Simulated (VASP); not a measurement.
# MnAu4: input slips in a magnetic run and what they do, part 2 of 2

Some runs on the magnet MnAu4 get a fault in the input on purpose. Which of them show, and how? The starting structure is a computed structure from the Materials Project. The reference starts from ferromagnetic moments.

VASP 6.6.1.

Results so far: reference 3.95 μB on Mn; a total moment fixed by a leftover tag 0.03 μB on Mn; spin polarisation switched off 0.00 μB on Mn.

### 5. Run with too few electronic steps

Level of this step: PBEsol, spin-polarised from a ferromagnetic start; plane waves and PAW (Au, Mn_pv) (VASP).

A slip made on purpose: too few electronic steps. Against step 2 the input has NELM = 5.

INCAR

```
SYSTEM = MnAu4
PREC = Accurate
ENCUT = 400
EDIFF = 1E-07
NELM = 5
ISMEAR = 1
SIGMA = 0.15
LREAL = .FALSE.
ALGO = Normal
GGA = PS
NBANDS = 40
ISPIN = 2
MAGMOM = 0 0 0 0 4.8
LASPH = .TRUE.
LMAXMIX = 4
LORBIT = 11
LWAVE = .FALSE.
LCHARG = .FALSE.
KPAR = 8
```

POSCAR

```
MnAu4
1.0
   -3.2652766479      3.2652766479      2.0010586799
    3.2652766479     -3.2652766479      2.0010586799
    3.2652766479      3.2652766479     -2.0010586799
Au Mn
4 1
Direct
    0.6015449650      0.2046117350      0.8061567000
    0.7953882650      0.6015449650      0.3969332300
    0.2046117350      0.3984550350      0.6030667700
    0.3984550350      0.7953882650      0.1938433000
    0.0000000000      0.0000000000      0.0000000000
```

KPOINTS

```
Automatic mesh
0
Gamma
10 10 10
0 0 0
```

PAW data sets: Au and Mn_pv (PBE family, release 64).

On the command line:

```sh
$ mpirun -np 8 vasp_std
```

What it wrote:

```text
[... set-up lines as in an earlier step ...]
 entering main loop
       N       E                     dE             d eps       ncg     rms          rms(c)
[... 4 cycles as in an earlier step ...]
DAV:   5    -0.278182818909E+02   -0.29409E-02   -0.29408E-02 26656   0.101E+00
 -----------------------------------------------------------------------------
|                                                                             |
|           W    W    AA    RRRRR   N    N  II  N    N   GGGG   !!!           |
|           W    W   A  A   R    R  NN   N  II  NN   N  G    G  !!!           |
|           W    W  A    A  R    R  N N  N  II  N N  N  G       !!!           |
|           W WW W  AAAAAA  RRRRR   N  N N  II  N  N N  G  GGG   !            |
|           WW  WW  A    A  R   R   N   NN  II  N   NN  G    G                |
|           W    W  A    A  R    R  N    N  II  N    N   GGGG   !!!           |
|                                                                             |
|     The electronic self-consistency was not achieved in the given           |
|     number of steps (NELM). The forces and other quantities evaluated       |
|     might not be reliable so examine the results carefully. If you find     |
|     spurious results, we suggest increasing NELM, if you were close to      |
|     convergence or switching to a different ALGO or adjusting the           |
|     density mixing parameters otherwise.                                    |
|                                                                             |
 -----------------------------------------------------------------------------

   1 F= -.27818282E+02 E0= -.27818141E+02  d E =-.421963E-03  mag=     4.0661
```

Elapsed: 57 s, on 8 MPI ranks of AMD EPYC 7R43, shared host; peak memory 4.3 GiB.

From OUTCAR (step 5):

```text
  Total      -94.9404010    -94.9404010    -94.7528563      0.0000001     -0.0000000      0.0000000
  in kB    -1782.3864160  -1782.3864160  -1778.8655008      0.0000014     -0.0000000      0.0000000
  external PRESSURE =   -1781.2127776 kB  Pullay stress =       0.0000000 kB

 POSITION                                       TOTAL-FORCE (eV/Angst)
 -----------------------------------------------------------------------------------
      1.33623      3.92842      0.00000        -0.025987      0.018103      0.000000
      0.66314      1.92905      2.00106         0.018103      0.025987     -0.000000
      2.60213      1.33623     -0.00000        -0.018103     -0.025987      0.000000
      1.92905     -0.66314      2.00106         0.025987     -0.018103     -0.000000
      0.00000      0.00000      0.00000         0.000000     -0.000000      0.000000
 -----------------------------------------------------------------------------------
    total drift:                                0.000000      0.000000      0.000000

  FREE ENERGIE OF THE ION-ELECTRON SYSTEM (eV)
  ---------------------------------------------------
  free  energy   TOTEN  =       -27.8182818909 eV

  energy  without entropy=      -27.8178599279  energy(sigma->0) =      -27.81814124

 magnetization (x)
# of ion       s       p       d       tot
------------------------------------------
    1       -0.020  -0.007   0.039   0.013
    2       -0.020  -0.007   0.039   0.013
    3       -0.020  -0.007   0.039   0.013
    4       -0.020  -0.007   0.039   0.013
    5        0.029   0.024   3.730   3.783
--------------------------------------------------
tot         -0.050  -0.003   3.887   3.834

[... 2 parts as in an earlier step ...]

[... 1 further part left out ...]
[key lines of the parts left out:]
E-fermi :   9.5572
```

The electronic loop didn't reach EDIFF within its 5 cycles (NELM).

### 6. Run with a k mesh far too coarse

A slip made on purpose: a k mesh far too coarse. Against step 2 the input has a 1×1×1 mesh (also changed: NELM, NCORE and KPAR).

Edit INCAR of step 5 so:

```diff
@@ -4,3 +4,3 @@
 EDIFF = 1E-07
-NELM = 5
+NELM = 60
 ISMEAR = 1
@@ -18,2 +18,2 @@
 LCHARG = .FALSE.
-KPAR = 8
+NCORE = 8
```

POSCAR is that of step 5.

KPOINTS

```
Automatic mesh
0
Gamma
1 1 1
0 0 0
```

On the command line:

```sh
$ mpirun -np 8 vasp_std
```

What it wrote:

```text
[banner, memory and clock lines left out]
running    8 mpi-ranks, on    1 nodes
[...]
[... a notice as in an earlier step ...]

 [... a notice as in an earlier step ...]

 LDA part: xc-table for (Slater+PW92), standard interpolation
 POSCAR, INCAR and KPOINTS ok, starting setup
[...]
entering main loop
       N       E                     dE             d eps       ncg     rms          rms(c)
DAV:   1     0.415303515218E+03    0.41530E+03   -0.25239E+04   168   0.121E+03
DAV:   2    -0.644804333119E+01   -0.42175E+03   -0.40007E+03   176   0.333E+02
DAV:   3    -0.234088347104E+02   -0.16961E+02   -0.16722E+02   192   0.738E+01
DAV:   4    -0.236061953606E+02   -0.19736E+00   -0.19726E+00   160   0.824E+00
[...]
DAV:  19    -0.220149752789E+02   -0.27948E-06   -0.22189E-06   176   0.775E-03    0.146E-02
DAV:  20    -0.220149751451E+02    0.13383E-06   -0.15401E-06   152   0.505E-03    0.167E-03
DAV:  21    -0.220149751468E+02   -0.17180E-08   -0.54983E-08   136   0.135E-03
   1 F= -.22014975E+02 E0= -.21997317E+02  d E =-.529745E-01  mag=     3.7973
```

It took 6.6 s on 8 MPI ranks; peak memory 0.68 GiB; 42 s of CPU time.

From OUTCAR (step 6):

```text
  Total        3.3026846      3.3026846    -19.1982372     -0.0000015      0.0000000      0.0000000
  in kB       62.0037422     62.0037422   -360.4227170     -0.0000282      0.0000000      0.0000000
  external PRESSURE =     -78.8050776 kB  Pullay stress =       0.0000000 kB

 POSITION                                       TOTAL-FORCE (eV/Angst)
 -----------------------------------------------------------------------------------
      1.33623      3.92842      0.00000         0.347802      0.010376      0.000000
      0.66314      1.92905      2.00106         0.010376     -0.347802      0.000000
      2.60213      1.33623     -0.00000        -0.010376      0.347802     -0.000000
      1.92905     -0.66314      2.00106        -0.347802     -0.010376     -0.000000
      0.00000      0.00000      0.00000        -0.000000     -0.000000      0.000000
 -----------------------------------------------------------------------------------
    total drift:                                0.000000      0.000000      0.000000

  FREE ENERGIE OF THE ION-ELECTRON SYSTEM (eV)
  ---------------------------------------------------
  free  energy   TOTEN  =       -22.0149751468 eV

  energy  without entropy=      -21.9620006198  energy(sigma->0) =      -21.99731697

 magnetization (x)
# of ion       s       p       d       tot
------------------------------------------
    1        0.083   0.021   0.126   0.231
    2        0.083   0.021   0.126   0.231
    3        0.083   0.021   0.126   0.231
    4        0.083   0.021   0.126   0.231
    5        0.005   0.069   2.394   2.467
--------------------------------------------------
tot          0.338   0.154   2.897   3.390

[... 1 part as in an earlier step ...]

[... 2 further parts left out ...]
[key lines of the parts left out:]
E-fermi :  10.1414
```

A k mesh far too coarse: the moments inside the Mn spheres have a mean size of 2.47 μB, and the cell carries 3.80 μB.

### 7. Run with a smearing far too wide

A slip made on purpose: a smearing far too wide. Against step 2 the input has ISMEAR = -1 and SIGMA = 0.8 (also changed: NELM).

Edit INCAR of step 6 so:

```diff
@@ -5,4 +5,4 @@
 NELM = 60
-ISMEAR = 1
-SIGMA = 0.15
+ISMEAR = -1
+SIGMA = 0.8
 LREAL = .FALSE.
@@ -18,2 +18,2 @@
 LCHARG = .FALSE.
-NCORE = 8
+KPAR = 8
```

POSCAR is that of step 6.

KPOINTS

```
Automatic mesh
0
Gamma
10 10 10
0 0 0
```

On the command line:

```sh
$ mpirun -np 8 vasp_std
```

What it wrote:

```text
[... set-up lines as in an earlier step ...]
 entering main loop
       N       E                     dE             d eps       ncg     rms          rms(c)
DAV:   1     0.397368511467E+03    0.39737E+03   -0.25252E+04 24848   0.121E+03
DAV:   2    -0.146105262504E+02   -0.41198E+03   -0.38847E+03 23840   0.332E+02
DAV:   3    -0.304074218065E+02   -0.15797E+02   -0.15469E+02 26392   0.716E+01
DAV:   4    -0.305862283772E+02   -0.17881E+00   -0.17869E+00 25064   0.762E+00
[...]
DAV:  17    -0.285783538255E+02   -0.11150E-04   -0.11530E-04 27432   0.548E-02    0.528E-03
DAV:  18    -0.285783550645E+02   -0.12389E-05   -0.15876E-05 29432   0.180E-02    0.220E-03
DAV:  19    -0.285783550969E+02   -0.32401E-07   -0.80704E-07 22360   0.411E-03
   1 F= -.28578355E+02 E0= -.24587589E+02  d E =-.798153E+01  mag=     1.5884
```

It took 2.9 min on 8 MPI ranks; peak memory 4.7 GiB; 20 min of CPU time.

OUTCAR, selected parts (step 7):

```text
  Total       -2.7867523     -2.7867523     -2.4577344      0.0000000      0.0000000      0.0000000
  in kB      -52.3177636    -52.3177636    -46.1408673      0.0000009      0.0000000      0.0000000
  external PRESSURE =     -50.2587982 kB  Pullay stress =       0.0000000 kB

 POSITION                                       TOTAL-FORCE (eV/Angst)
 -----------------------------------------------------------------------------------
      1.33623      3.92842      0.00000         0.078955      0.023253      0.000000
      0.66314      1.92905      2.00106         0.023253     -0.078955     -0.000000
      2.60213      1.33623     -0.00000        -0.023253      0.078955      0.000000
      1.92905     -0.66314      2.00106        -0.078955     -0.023253     -0.000000
      0.00000      0.00000      0.00000         0.000000      0.000000      0.000000
 -----------------------------------------------------------------------------------
    total drift:                                0.000000      0.000000      0.000000

  FREE ENERGIE OF THE ION-ELECTRON SYSTEM (eV)
  ---------------------------------------------------
  free  energy   TOTEN  =       -28.5783550969 eV

  energy  without entropy=      -20.5968233432  energy(sigma->0) =      -24.58758922

 magnetization (x)
# of ion       s       p       d       tot
------------------------------------------
    1       -0.005  -0.002   0.013   0.005
    2       -0.005  -0.002   0.013   0.005
    3       -0.005  -0.002   0.013   0.005
    4       -0.005  -0.002   0.013   0.005
    5        0.011   0.010   1.480   1.500
--------------------------------------------------
tot         -0.011   0.000   1.531   1.520

[... 2 parts as in an earlier step ...]

[... 1 further part left out ...]
[key lines of the parts left out:]
E-fermi :   8.7883
```

A smearing far too wide: the moments inside the Mn spheres have a mean size of 1.50 μB, and the cell carries 1.59 μB, with no gap.

### 8. The runs compared

```csv
run,ended,mean size of the moment on Mn (μB),cell (μB),gap on the mesh (eV),core minutes
reference,converged,3.95,4.15,none,17.5
a total moment fixed by a leftover tag,converged,0.03,0.0,-,32.8
spin polarisation switched off,converged,0.0,-,none,9.07
too few electronic steps,not converged,-,-,-,7.6
a k mesh far too coarse,converged,2.47,3.8,-,0.88
a smearing far too wide,converged,1.5,1.59,none,23.1
```

Core minutes are wall time times ranks of the run shown, on a shared host.

### 9. Outcome

- mean size of the moment on Mn, reference: 3.95 μB
- mean size of the moment on Mn, a total moment fixed by a leftover tag: 0.03 μB
- mean size of the moment on Mn, spin polarisation switched off: 0.00 μB
- mean size of the moment on Mn, a k mesh far too coarse: 2.47 μB
- mean size of the moment on Mn, a smearing far too wide: 1.50 μB
- run with too few electronic steps: not converged

What this shows: The run with too few electronic steps didn't converge. Finished, but with signs in the output that stand out against the reference: a total moment fixed by a leftover tag, with the Mn moment changed from 3.95 to 0.03 μB and the energy by +391 meV an atom (signs: a largest site moment of 0.03 μB against 3.95 μB, a stress of up to 10.3 GPa and forces of up to 0.18 eV/Å); spin polarisation switched off, with the Mn moment changed from 3.95 to 0.00 μB and the energy by +433 meV an atom (signs: no moments, where the reference has up to 3.95 μB, a stress of up to 12.4 GPa and forces of up to 0.26 eV/Å); a k mesh far too coarse, with the Mn moment changed from 3.95 to 2.47 μB and the energy by +723 meV an atom (signs: a largest site moment of 2.47 μB against 3.95 μB, a stress of up to 36.0 GPa, a large entropy term in the energy and forces of up to 0.35 eV/Å); a smearing far too wide, with the Mn moment changed from 3.95 to 1.50 μB (signs: a largest site moment of 1.50 μB against 3.95 μB, a stress that differs by up to 1.7 GPa, a large entropy term in the energy and forces of up to 0.08 eV/Å). Further runs on this material are not shown.

[Lines on the potential files, build, host, timing and source positions are cut from VASP's logs without a mark.]

[Logs are printed without paths, hosts, clocks, repeated set-up lines and the standing remarks that a program may print on its own settings, such as how far it seeks lower states.]

[Hosts, paths, dates, database ids (printed as entryN), source tags and the programs' standing remarks are cut or masked in the printed files.]
